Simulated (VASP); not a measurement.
# HfO₂: core-level shifts with a core hole

HfO₂, Pca2_1 (no. 29), 12 atoms in the cell. PBE, core levels, final state with a core hole; PAW potentials O, Hf_pv (PBE set).

Element with the hole: O; Shell: 1s; Electrons taken from the shell: 0.25; Excited electron: added to the valence; Cell repeated: 1 × 1 × 1.

## Input

INCAR:
```
GGA      = PE             # functional
PREC     = Accurate       # precision mode
ENCUT    = 500            # plane-wave cutoff, eV
EDIFF    = 1E-5           # SCF threshold, eV
LREAL    = False          # projectors in reciprocal space
LASPH    = True           # aspherical terms in the spheres
ALGO     = Normal         # electronic algorithm
NELM     = 120            # most SCF steps
LWAVE    = False          # write WAVECAR
LCHARG   = False          # write CHGCAR
ISMEAR   = 0              # smearing method
SIGMA    = 0.05           # smearing width, eV
ICORELEVEL= 2            
CLNT     = 1            
CLN      = 1            
CLL      = 0            
CLZ      = 0.25         
NBANDS   = 58             # bands
```

KPOINTS:
```
k-points
0
Gamma
  3 3 3
```

POSCAR.step1:
```
HfO2
1.0
    5.2194633600      0.0000000000      0.0000000000
    0.0000000000      5.0047636900      0.0000000000
    0.0000000000      0.0000000000      5.0326850500
O O Hf
1 7 4
Direct
    0.6321274500      0.9286454000      0.8792672600
    0.8678725500      0.9286454000      0.3792672600
    0.2339485200      0.5398830500      0.4922923900
    0.2660514800      0.5398830500      0.9922923900
    0.7660514800      0.4601169500      0.9922923900
    0.7339485200      0.4601169500      0.4922923900
    0.1321274500      0.0713546000      0.8792672600
    0.3678725500      0.0713546000      0.3792672600
    0.9669940000      0.7325208200      0.7414403500
    0.5330060000      0.7325208200      0.2414403500
    0.4669940000      0.2674791800      0.7414403500
    0.0330060000      0.2674791800      0.2414403500
```

POSCAR.step2:
```
HfO2
1.0
    5.2194633600      0.0000000000      0.0000000000
    0.0000000000      5.0047636900      0.0000000000
    0.0000000000      0.0000000000      5.0326850500
O O Hf
1 7 4
Direct
    0.2339485200      0.5398830500      0.4922923900
    0.6321274500      0.9286454000      0.8792672600
    0.8678725500      0.9286454000      0.3792672600
    0.2660514800      0.5398830500      0.9922923900
    0.7660514800      0.4601169500      0.9922923900
    0.7339485200      0.4601169500      0.4922923900
    0.1321274500      0.0713546000      0.8792672600
    0.3678725500      0.0713546000      0.3792672600
    0.9669940000      0.7325208200      0.7414403500
    0.5330060000      0.7325208200      0.2414403500
    0.4669940000      0.2674791800      0.7414403500
    0.0330060000      0.2674791800      0.2414403500
```

Commands (each step's output is kept before the next begins):
```
cat potpaw_PBE.64/O/POTCAR potpaw_PBE.64/O/POTCAR potpaw_PBE.64/Hf_pv/POTCAR > POTCAR
cp POSCAR.step1 POSCAR
mpirun -np 4 vasp_std > vasp.out
rm WAVECAR CHG
cp POSCAR.step2 POSCAR
mpirun -np 4 vasp_std > vasp.out
```

## Result

O 1s binding energy by site (the hole sits on the first atom of each POSCAR):

| Site | Against the first (eV) |
|---|---|
| first atom of POSCAR.step1 | 0.00 |
| first atom of POSCAR.step2 | 0.43 |

VASP 6.6.1 took 41 s on 4 cores (AMD EPYC 9R45 (Zen 5)), a shared host.
